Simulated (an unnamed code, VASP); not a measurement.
# Cross-check of Al2O3 between VASP and the unnamed code, part 2 of 2

Aim: how closely do two programs agree when they are given the same cell, functional and k mesh?

VASP 6.6.1 and the unnamed code.

So far: The starting structure; VASP: single point, HSE06.

## Step 3: unnamed code: single point, HSE06

Level of this step: the unnamed code beside VASP: Kohn-Sham DFT, plane waves, HSE06 (unnamed code).

The unnamed code runs on its default PAW (the set named soft_2) files.

The same cell, functional, mesh and smearing now go to the unnamed code, which takes its cutoff from its data sets.

The input, input.yaml:

```yaml
crystal:
  lattice:
    - [2.8843249483, 0.0, 0.0]
    - [-1.4421624742, 2.497898678, 0.0]
    - [0.0, 0.0, 9.33675446]
  atoms:
    - { symbol: Al, position: [0.0, 0.0, 0.8527330855] }
    - { symbol: Al, position: [0.0, 0.0, 0.1472669145] }
    - { symbol: O, position: [0.3333333333, 0.6666666667, 0.7831730848] }
    - { symbol: O, position: [0.6666666667, 0.3333333333, 0.0] }
    - { symbol: O, position: [0.3333333333, 0.6666666667, 0.2168269152] }
hamiltonian:
  xc: { exchange: pbe, correlation: pbe, exx: { coeff: 0.25, omega: 0.2 } }
  pseudopotentials: { kind: paw }
kpoints:
  mp_grid: { grid: [6, 6, 2] }
scf:
  occupations: { method: gaussian, width: 0.01 }
  n_extra_bands: 5
output:
  forces: true
  stress: true
  eigenvalues: true
```

On the command line:

```sh
> dft run input.yaml --threads 4 --pin off --max-ram 9216MiB --backend cpu --events-out ev --progress --plain --runs-dir out
```

Numbers of over 12 decimals in the logs are rounded to 6 here.

The program printed:

```text
Warning: output.stress: scf.convergence.dr2_threshold = 1e-7 eV (the SCF's general default) is looser than the 5e-10 eV advised for a printed stress (1e-10 eV for each atom of the cell: 5). What an SCF threshold leaves in a stress goes as its square root, and in the free energy as the threshold itself, and one threshold admits the most on a small cell: [figures from the program's tests cut] Set scf.convergence.dr2_threshold to 5e-10 eV or tighter. The threshold is an SCF's pass mark: one that does not reach it within its budget of iterations ends unconverged, or closes short of it on a stop that the run arms, and scf.convergence.dr2_threshold's page says what that costs each kind of run
Warning: output.stress: scf.exx.energy_threshold = 1e-6 eV is looser than the 5e-8 eV advised for a stress under a hybrid functional (1e-8 eV for each atom of the cell: 5). Every SCF of the exchange loop can meet its threshold on dr2 while the loop round them stops early: no threshold on dr2 bounds what that leaves in the stress. Set scf.exx.energy_threshold to 5e-8 eV or tighter. The threshold is the loop's pass mark: a loop that does not reach it within its budget of cycles ends unconverged, and scf.exx.energy_threshold's page has the law
scf.n_extra_bands = 5 over 12 filled bands (N_el = 24.0): the run solves 17 bands
Engine: dft, aarch64-unknown-linux-gnu
Pseudopotentials: kind: paw
Pseudopotential: Al, paw, valence charge 3, recommended cutoff 420 eV (normal), Al.paw
Pseudopotential: O, paw, valence charge 6, recommended cutoff 420 eV (normal), O.paw
Functional definition: unnamed
  parameter a_1 = 0.25
  parameter omega_1 = 0.2/angstrom
  exchange = pbe_x + (-a_1)*pbe_x_sr(omega_1) + a_1*exact_x_sr(omega_1)
  correlation = pbe_c
Crystal: 5 atoms, lattice volume = 67.269 Å³
Basis set: ecut = 420 eV, 1315 PW (Γ), exchange–correlation on 40×40×128 points (8 copies of the dense FFT grid, shifted against one another)
Bands: 17, of which v1, the nominal top of the filled ones, is band 12 counted from 1 (11 counted from 0)
Symmetry: 12 space group operations
Space group: P-6m2 (ITA 187), of the structure as read, at distance tolerance 4.1e-5 Å
k-points: 14 of 72 (time reversal used)
Non-local potential: Al, projectors of the file, l = 0: 2, l = 1: 2, l = 2: 1
Non-local potential: O, projectors of the file, l = 0: 2, l = 1: 2, l = 2: 1
PAW form: soft (Blöchl's): semilocal exchange-correlation on the pseudo side does not see the compensation charge
PAW frozen core: Al, regenerated for the run's functional, and the local potential with it (the file was generated under x = pbe(κ = 0.804, μ = 0.219515), c = pbe(β = 0.066725))
PAW frozen core: O, regenerated for the run's functional, and the local potential with it (the file was generated under x = pbe(κ = 0.804, μ = 0.219515), c = pbe(β = 0.066725))
PAW one-centre angular grid: Al, 110 points (default); XC on 64 Gauss nodes
PAW one-centre angular grid: O, 110 points (default); XC on 96 Gauss nodes
Initial density: superposition of atomic densities (neutral atoms: chi_scale 0, normalization atom), corrected by the library's trained network
Initial wavefunctions: pseudopotential atomic-orbital guess
Functional: x = pbe(κ = 0.804, μ = 0.219515), c = pbe(β = 0.066725), warm-up for x = pbe(κ = 0.804, μ = 0.219515) + 0.25 (exact − pbe) at short range (hse, ω = 0.2 Å⁻¹), c = pbe(β = 0.066725)
SCF iter   1: F=—  HF=-2783.772571 eV  |F-HF|=—  |Δ(HF+E_count)|=         —  Δρ=2.85e-3  dr2=1.44e-2  ethr=1.77e-3  ⟨swp⟩=10.6  Hψ=1321  notcnv=0
preconditioner: auto → none  [insulator: Δε(μ)=4.907 eV  Ē_g=16.083 eV  σ=0.010 eV  W_gap=1.00  n_scr=6 (ndim 8)  ℏωp=22.2 eV  f_vac=0.294  D(μ)=0.00/eV (n_scr^D=0)]
SCF iter   2: F=—  HF=-2783.773161 eV  |F-HF|=—  |Δ(HF+E_count)|=   5.91e-4  Δρ=2.91e-3  dr2=5.80e-3  ethr=6.02e-5  ⟨swp⟩=5.4  Hψ=788  notcnv=0  defer=6
iter 3 solved again at ethr=1.86e-6 eV; its pass at ethr=2.41e-5 eV (dr2=4.46e-4 eV) is discarded
SCF iter   3: F=-2783.774416 eV  HF=-2783.772815 eV  |F-HF|=1.60e-3  |Δ(HF+E_count)|=   3.46e-4  Δρ=8.71e-4  dr2=4.49e-4  ethr=1.86e-6  ⟨swp⟩=2.6  Hψ=1142  notcnv=0  defer=1
SCF 1 stopped early in 3 iterations: F = -2783.774416 eV  dr2 = 4.49e-4
  greatest PAW one-centre occupation: 0.862 electrons in one spin orbital (limit 2), on the O atom at site 4 (counted from 0), in its partial waves of l = 0
Initial density: handed on by an earlier stage of this run
Initial wavefunctions: those handed on with the density
Functional: x = pbe(κ = 0.804, μ = 0.219515) + 0.25 (exact − pbe) at short range (hse, ω = 0.2 Å⁻¹), c = pbe(β = 0.066725)
Exchange kernel: α = 0.2500, screened, ω = 0.2000 Å⁻¹, Wigner–Seitz truncation, v(0) = 1120.4884 eV·Å³, q-mesh 6×6×2, nearest image of the exchange supercell L = 17.31 Å, pair-density grid 15×15×45, without the augmentation charges, whose exchange is taken in its separable form by FFT convolution over the k-point mesh (sized by the pseudopotential files, 18×18×64 at the most), smooth part of the exact exchange by density-matrix convolution
Frozen-core exchange: fock
SCF iter   1: F=—  HF=-2784.331850 eV  |F-HF|=—  |Δ(HF+E_count)|=         —  Δρ=6.47e-3  dr2=1.89e-2  ethr=1.87e-5  ⟨swp⟩=6.4  Hψ=1065  notcnv=0
preconditioner: auto → none  [insulator: Δε(μ)=6.642 eV  Ē_g=18.535 eV  σ=0.010 eV  W_gap=1.00  n_scr=6 (ndim 8)  ℏωp=22.2 eV  f_vac=0.292  D(μ)=0.00/eV (n_scr^D=0)]
SCF iter   2: F=—  HF=-2784.326177 eV  |F-HF|=—  |Δ(HF+E_count)|=   5.67e-3  Δρ=3.57e-3  dr2=3.75e-3  ethr=1.87e-5  ⟨swp⟩=5.1  Hψ=760  notcnv=0
SCF iter   3: F=—  HF=-2784.333432 eV  |F-HF|=—  |Δ(HF+E_count)|=   7.26e-3  Δρ=1.49e-3  dr2=1.57e-3  ethr=1.24e-5  ⟨swp⟩=4.9  Hψ=721  notcnv=0  defer=1
SCF iter   4: F=—  HF=-2784.332912 eV  |F-HF|=—  |Δ(HF+E_count)|=   5.20e-4  Δρ=1.65e-4  dr2=2.39e-5  ethr=6.34e-6  ⟨swp⟩=3.6  Hψ=650  notcnv=0  defer=1
SCF iter   5: F=—  HF=-2784.333000 eV  |F-HF|=—  |Δ(HF+E_count)|=   8.72e-5  Δρ=1.63e-4  dr2=1.67e-5  ethr=5.91e-8  ⟨swp⟩=4.2  Hψ=775  notcnv=0
SCF iter   6: F=-2784.332986 eV  HF=-2784.332995 eV  |F-HF|=9.04e-6  |Δ(HF+E_count)|=   4.40e-6  Δρ=1.87e-5  dr2=6.05e-7  ethr=5.91e-8  ⟨swp⟩=3.0  Hψ=502  notcnv=0
SCF 2 stopped early in 6 iterations: F = -2784.332986 eV  dr2 = 6.05e-7
  Residual-converged pass: ⟨swp⟩=4.6  Hψ=735  notcnv=0  max |occ|·‖R‖ = 6.4e-6 eV (tolerance 6.7e-6 eV)  dr2=5.99e-7  dr2_onsite=1.70e-8  max |Δocc| = 0.0e0
  greatest PAW one-centre occupation: 0.865 electrons in one spin orbital (limit 2), on the O atom at site 4 (counted from 0), in its partial waves of l = 0
hybrid outer 1: dexx = +9.015e-3 eV, tail = 1.20e-5 eV
Exchange kernel: α = 0.2500, screened, ω = 0.2000 Å⁻¹, Wigner–Seitz truncation, v(0) = 1120.4884 eV·Å³, q-mesh 6×6×2, nearest image of the exchange supercell L = 17.31 Å, pair-density grid 15×15×45, without the augmentation charges, whose exchange is taken in its separable form by FFT convolution over the k-point mesh (sized by the pseudopotential files, 18×18×64 at the most), smooth part of the exact exchange by density-matrix convolution
Frozen-core exchange: fock
SCF iter   1: F=—  HF=-2784.333022 eV  |F-HF|=—  |Δ(HF+E_count)|=         —  Δρ=4.02e-5  dr2=7.34e-7  ethr=2.50e-7  ⟨swp⟩=5.4  Hψ=590  notcnv=0
preconditioner: auto → none  [insulator: Δε(μ)=6.597 eV  Ē_g=18.476 eV  σ=0.010 eV  W_gap=1.00  n_scr=6 (ndim 8)  ℏωp=22.2 eV  f_vac=0.295  D(μ)=0.00/eV (n_scr^D=0)]
SCF iter   2: F=—  HF=-2784.333022 eV  |F-HF|=—  |Δ(HF+E_count)|=   7.35e-8  Δρ=1.59e-5  dr2=1.13e-7  ethr=2.66e-9  ⟨swp⟩=3.8  Hψ=590  notcnv=0
SCF iter   3: F=—  HF=-2784.333022 eV  |F-HF|=—  |Δ(HF+E_count)|=   9.12e-8  Δρ=1.03e-5  dr2=4.14e-8  ethr=4.09e-10  ⟨swp⟩=3.9  Hψ=532  notcnv=0  defer=8
SCF iter   4: F=—  HF=-2784.333022 eV  |F-HF|=—  |Δ(HF+E_count)|=   7.19e-9  Δρ=4.47e-6  dr2=6.49e-9  ethr=1.65e-10  ⟨swp⟩=3.4  Hψ=525  notcnv=0  defer=3
SCF iter   5: F=-2784.333022 eV  HF=-2784.333022 eV  |F-HF|=1.02e-9  |Δ(HF+E_count)|=   3.76e-9  Δρ=1.55e-6  dr2=1.56e-9  ethr=1.92e-11  ⟨swp⟩=3.4  Hψ=648  notcnv=0  defer=2
SCF 3 converged in 5 iterations: F = -2784.333022 eV  dr2 = 1.56e-9
  Residual-converged pass: ⟨swp⟩=3.2  Hψ=566  notcnv=0  max |occ|·‖R‖ = 7.0e-7 eV (tolerance 7.0e-7 eV)  dr2=1.62e-9  dr2_onsite=8.79e-11  max |Δocc| = 0.0e0
hybrid outer 2: dexx = +1.201e-7 eV, tail = 5.80e-9 eV, Δε = 1.62e-3 eV (about 4.10e-5 eV left of the loop's levels), ΔF = 5.80e-3 eV/Å (tail 6.12e-4)
hybrid SCF converged: 2 outer / 11 inner (+3 warm-up), last move |dexx| = 1.20e-7 eV, tail = 5.80e-9 eV
Stability not checked: this state was not tested for a lower state beside it, because the functional holds exact exchange (a hybrid, or Hartree-Fock), whose exchange loop this test does not read (fock_operator; see scf.lower_state_search)
Free energy (F): -2784.333022 eV
Frozen-core exchange: fock
Harris-Foulkes:  -2784.333022 eV  (|F-HF|=1.02e-9)
Internal energy: -2784.333022 eV  (E = F + TS)
E sigma→0 (E₀):  -2784.333022 eV
Fermi energy:    3.976943 eV
--- Per-component energies (eV) ---
  E_band       = -144.744255
  E_kinetic    = 590.733092
  E_local      = -2706.028279  (includes V_loc(G=0)·N_el)
  E_nonlocal   = 158.528117
  E_hartree    = 1160.075393
  E_xc         = -245.899827
  E_vxc        = -276.898078  (∫ρ·V_xc dr)
  E_exx        = -67.973618  (= α·E_x^exact, valence–valence)
  E_paw        = -1402.965534  (= ΣΔE_a)
  E_vpaw       = -95.290057  (= ΣTr[D̂ρ^β])
  E_aug_tail   = 0.007507  (compensation charges beyond the density's cutoff)
  E_ewald      = -270.640073
  E_core_change = -0.169799  (= ΣΔE_core)
  E_smearing   = -0.000000  (= −TS)
  E_closure    = -0.000002  (closes the sum)
  Σ components = -2784.333022   (vs F -2784.333022, Δ=-4.55e-13)
--- Forces (eV/Å), atoms counted from 1 ---
  atom   1  Al    -0.00000000    -0.00000000    -0.08473459
  atom   2  Al    -0.00000000    -0.00000000     0.08473459
  atom   3  O      0.00000000     0.00000000    -0.07816437
  atom   4  O     -0.00000000    -0.00000000     0.00000000
  atom   5  O      0.00000000     0.00000000     0.07816437
  max |Σ_I F_I| component: 2.04e-16 eV/Å
--- Stress (GPa, compression-positive) ---
       -4.476542       0.000000       0.000000
        0.000000      -4.476542       0.000000
        0.000000       0.000000       1.292504
  P = ⅓ Tr σ = -2.5535 GPa (-25.535 kbar)
--- Band table (eV; the first three rows and the last of 14) ---
  k-point 0: bands = [... 8 lower, -0.7707, 0.0864, 0.0864, 0.4359, 7.2755, 9.6428, 10.4099, 11.4854, ... 1 higher]
  k-point 1: bands = [... 8 lower, -0.7710, 0.0863, 0.0863, 0.3999, 7.4514, 9.1898, 10.4560, 11.9505, ... 1 higher]
  k-point 2: bands = [... 8 lower, -0.9750, -0.4278, -0.0130, 0.6784, 8.6623, 10.2693, 11.2573, 12.4639, ... 1 higher]
  k-point 13: bands = [... 8 lower, -2.3164, -0.6586, -0.6494, 0.6107, 12.4573, 12.5501, 13.7755, 14.8951, ... 1 higher]
```

It took 8.7 s on 4 threads of Arm Neoverse V1, shared host; peak memory 0.81 GiB; 30 s of CPU time.

In the SCF lines HF is the Harris–Foulkes energy and dr2 the Hartree energy of the density residual, in eV; the loop may stop once dr2 is under the threshold and the program's other checks hold. Hψ counts applications of the Hamiltonian.

The run ends at a pressure of -2.55 GPa, with forces up to 0.085 eV/Å.

## Step 4: Side by side

Known differences besides the potentials themselves: exact exchange at q = 0 is treated differently, which shows on coarse meshes; VASP keeps PBE cores, the unnamed code makes them for the functional; VASP takes a coarser grid for exact exchange (PRECFOCK = Fast). Total energies have different zeros and are not compared.

The two programs side by side:

```csv
quantity,unnamed code,VASP,difference
gap on the k mesh (eV),6.597,6.572,+0.025
```

Forces (eV/Å; atoms numbered as in POSCAR):

```csv
atom,"unnamed code x, y, z","VASP x, y, z"
Al1,"0.000, 0.000, -0.085","0.000, 0.000, -0.126"
Al2,"0.000, 0.000, 0.085","0.000, 0.000, 0.126"
O3,"0.000, 0.000, -0.078","0.000, 0.000, -0.064"
O4,"0.000, 0.000, 0.000","0.000, 0.000, 0.000"
O5,"0.000, 0.000, 0.078","0.000, 0.000, 0.064"
```

The forces differ by 16 meV/Å r.m.s., which is 31.1 % of the r.m.s. force of 0.05 eV/Å (both taken over all components). A gap on the mesh is an upper bound, since the band edges may lie between its points.

## Step 5: Other set-ups

Further runs change the set-up of one program: the unnamed code's method, potentials or start, or VASP's data sets, cutoff or form of LDA. The table gives the unnamed code less VASP for each quantity, since a change that brings one quantity closer may part another.

```csv
run,r.m.s. force difference (meV/Å),gap on the k mesh (eV)
as above,16,0.025
cores kept as stored,15,0.017
```

The further unnamed-code run took 8.5 s on 4 threads of Arm Neoverse V1, shared host.

## Step 6: VASP: single point, PBE-EpsX with an exact-exchange share of 0.415

With cell and atoms fixed, the geometry can't cause a difference; cores, projectors, grids and the points listed under the comparison can.

The run reads the wave functions of an earlier VASP run, which isn't shown here.

The input, INCAR:

```
SYSTEM = Al2O3
PREC = Accurate
ENCUT = 420
EDIFF = 1E-08
NELM = 100
ISMEAR = 0
SIGMA = 0.01
LREAL = .FALSE.
ALGO = Normal
LHFCALC = .TRUE.
AEXX = 0.415
GGA = PE
LASPH = .TRUE.
NBANDS = 18
PRECFOCK = Fast
LORBIT = 11
LWAVE = .TRUE.
LCHARG = .FALSE.
KPAR = 4
```

The input, POSCAR:

```
Al2O3
1.0
    2.8843249483      0.0000000000      0.0000000000
   -1.4421624742      2.4978986780      0.0000000000
    0.0000000000      0.0000000000      9.3367544600
Al O
2 3
Direct
    0.0000000000      0.0000000000      0.8527330855
    0.0000000000      0.0000000000      0.1472669145
    0.3333333333      0.6666666667      0.7831730848
    0.6666666667      0.3333333333      0.0000000000
    0.3333333333      0.6666666667      0.2168269152
```

The input, KPOINTS:

```
Automatic mesh
0
Gamma
6 6 2
0 0 0
```

PAW data sets: Al and O (PBE family, release 64).

The WAVECAR or CHGCAR of an earlier step is read.

On the command line:

```sh
> mpirun -np 4 vasp_std
```

The program printed:

```text
[... set-up lines as in an earlier step ...]
 entering main loop
       N       E                     dE             d eps       ncg     rms          rms(c)
DAV:   1    -0.529497100392E+02   -0.52950E+02   -0.41803E+00   716   0.157E+01    0.252E+01
DAV:   2    -0.530112725458E+02   -0.61563E-01   -0.23428E-01   604   0.354E+00    0.208E+01
DAV:   3    -0.529869565944E+02    0.24316E-01   -0.43902E-02   640   0.156E+00    0.141E+01
DAV:   4    -0.529855758601E+02    0.13807E-02   -0.15039E-02   592   0.841E-01    0.897E+00
[...]
DAV:  14    -0.529839852509E+02    0.46058E-07   -0.18404E-07   550   0.337E-03    0.425E-02
DAV:  15    -0.529839852373E+02    0.13642E-07   -0.10270E-07   550   0.235E-03    0.243E-02
DAV:  16    -0.529839852336E+02    0.37030E-08   -0.61387E-08   552   0.177E-03
   1 F= -.52983985E+02 E0= -.52983985E+02  d E =-.438878E-32
 writing wavefunctions
```

OUTCAR, selected parts (step 6):

```text
 POSITION                                       TOTAL-FORCE (eV/Angst)
 -----------------------------------------------------------------------------------
      0.00000      0.00000      7.96176        -0.000000      0.000000     -0.224365
      0.00000      0.00000      1.37500        -0.000000      0.000000      0.224365
     -0.00000      1.66527      7.31229         0.000000      0.000000      0.210751
      1.44216      0.83263      0.00000         0.000000      0.000000      0.000000
     -0.00000      1.66527      2.02446         0.000000      0.000000     -0.210751
 -----------------------------------------------------------------------------------
    total drift:                                0.000002     -0.000004      0.000001

  FREE ENERGIE OF THE ION-ELECTRON SYSTEM (eV)
  ---------------------------------------------------
  free  energy   TOTEN  =       -52.9839852336 eV

  energy  without entropy=      -52.9839852336  energy(sigma->0) =      -52.98398523

[... 2 parts as in an earlier step ...]

[... 1 further part left out ...]
[key lines of the parts left out:]
E-fermi :  -1.7979
```

## Step 7: unnamed code: single point, PBE-EpsX with an exact-exchange share of 0.415

The same cell, functional, mesh and smearing now go to the unnamed code, which takes its cutoff from its data sets.

Changes to input.yaml since step 3:

```diff
@@ -12,3 +12,3 @@
 hamiltonian:
-  xc: { exchange: pbe, correlation: pbe, exx: { coeff: 0.25, omega: 0.2 } }
+  xc: { exchange: pbe, correlation: pbe, exx: { coeff: 0.415 } }
   pseudopotentials: { kind: paw }
```

On the command line:

```sh
> dft run input.yaml --threads 4 --pin off --max-ram 9216MiB --backend cpu --events-out ev --progress --plain --runs-dir out
```

The program printed:

```text
[...]
Crystal: 5 atoms, lattice volume = 67.269 Å³
Basis set: ecut = 420 eV, 1315 PW (Γ), exchange–correlation on 40×40×128 points (8 copies of the dense FFT grid, shifted against one another)
Bands: 17, of which v1, the nominal top of the filled ones, is band 12 counted from 1 (11 counted from 0)
Symmetry: 12 space group operations
[...]
k-points: 14 of 72 (time reversal used)
[...]
--- Band table (eV; the first three rows and the last of 14) ---
  k-point 0: bands = [... 8 lower, -2.3292, -1.3953, -1.3953, -1.0835, 8.1929, 10.4824, 11.4327, 12.4084, ... 1 higher]
  k-point 1: bands = [... 8 lower, -2.3294, -1.3954, -1.3954, -1.1161, 8.3965, 9.9985, 11.4401, 12.9339, ... 1 higher]
  k-point 2: bands = [... 8 lower, -2.5442, -1.9818, -1.5062, -0.8419, 9.6189, 11.1224, 12.3058, 13.4527, ... 1 higher]
  k-point 13: bands = [... 8 lower, -3.9336, -2.2894, -2.2153, -0.9392, 13.6506, 13.6802, 14.9284, 15.9371, ... 1 higher]
[key lines of the parts left out:]
Free energy (F): -2785.800813 eV
Fermi energy:    3.675487 eV
P = ⅓ Tr σ = -5.7290 GPa (-57.290 kbar)
```

The job ended after 10 s (4 threads; peak memory 0.81 GiB).

The run ends at a pressure of -5.73 GPa, with forces up to 0.21 eV/Å.

## Step 8: Differences

Both answers:

```csv
quantity,unnamed code,VASP,difference
gap on the k mesh (eV),9.035,9.008,+0.027
```

Forces (eV/Å; atoms numbered as in POSCAR):

```csv
atom,"unnamed code x, y, z","VASP x, y, z"
Al1,"0.000, 0.000, -0.186","0.000, 0.000, -0.224"
Al2,"0.000, 0.000, 0.186","0.000, 0.000, 0.224"
O3,"0.000, 0.000, 0.207","0.000, 0.000, 0.211"
O4,"0.000, 0.000, 0.000","0.000, 0.000, 0.000"
O5,"0.000, 0.000, -0.207","0.000, 0.000, -0.211"
```

The forces differ by 14 meV/Å r.m.s., which is 12.6 % of the r.m.s. force of 0.11 eV/Å (both taken over all components). A gap on the mesh is an upper bound, since the band edges may lie between its points.

## Step 9: What the set-up changes

Further runs change the set-up of one program: the unnamed code's method, potentials or start, or VASP's data sets, cutoff or form of LDA. The table gives the unnamed code less VASP for each quantity, since a change that brings one quantity closer may part another.

```csv
run,r.m.s. force difference (meV/Å),gap on the k mesh (eV)
as above,14,0.027
cores kept as stored,15,0.015
```

The further unnamed-code run took 8.8 s on 4 threads of Arm Neoverse V1, shared host.

## Step 10: Outcome

```yaml
r_m_s_force_difference_single_point_hse06: 16 meV/Å
r_m_s_force_difference_single_point_pbe_epsx_with_an_exact_exchange_share_of_0p415: 14 meV/Å
```

What this shows: The r.m.s. force difference is 16 meV/Å (single point, HSE06), beyond the 12 meV/Å picked in this series as the mark of a large difference. Single point, HSE06, cores kept as stored: the difference in gap on the k mesh goes from 0.025 to 0.017 eV. Single point, PBE-EpsX with an exact-exchange share of 0.415, cores kept as stored: the difference in gap on the k mesh goes from 0.027 to 0.015 eV. 4 further runs of this series are not shown here. How closely two codes agree says nothing of how well the functional describes the real material.

[Lines on the potential files, build, host, timing and source positions are cut from VASP's logs without a mark.]

[Logs are printed without paths, hosts, clocks, repeated set-up lines and the standing remarks that a program may print on its own settings, such as how far it seeks lower states.]

[Hosts, paths, dates, database ids (printed as entryN), source tags and the programs' standing remarks are cut or masked in the printed files.]
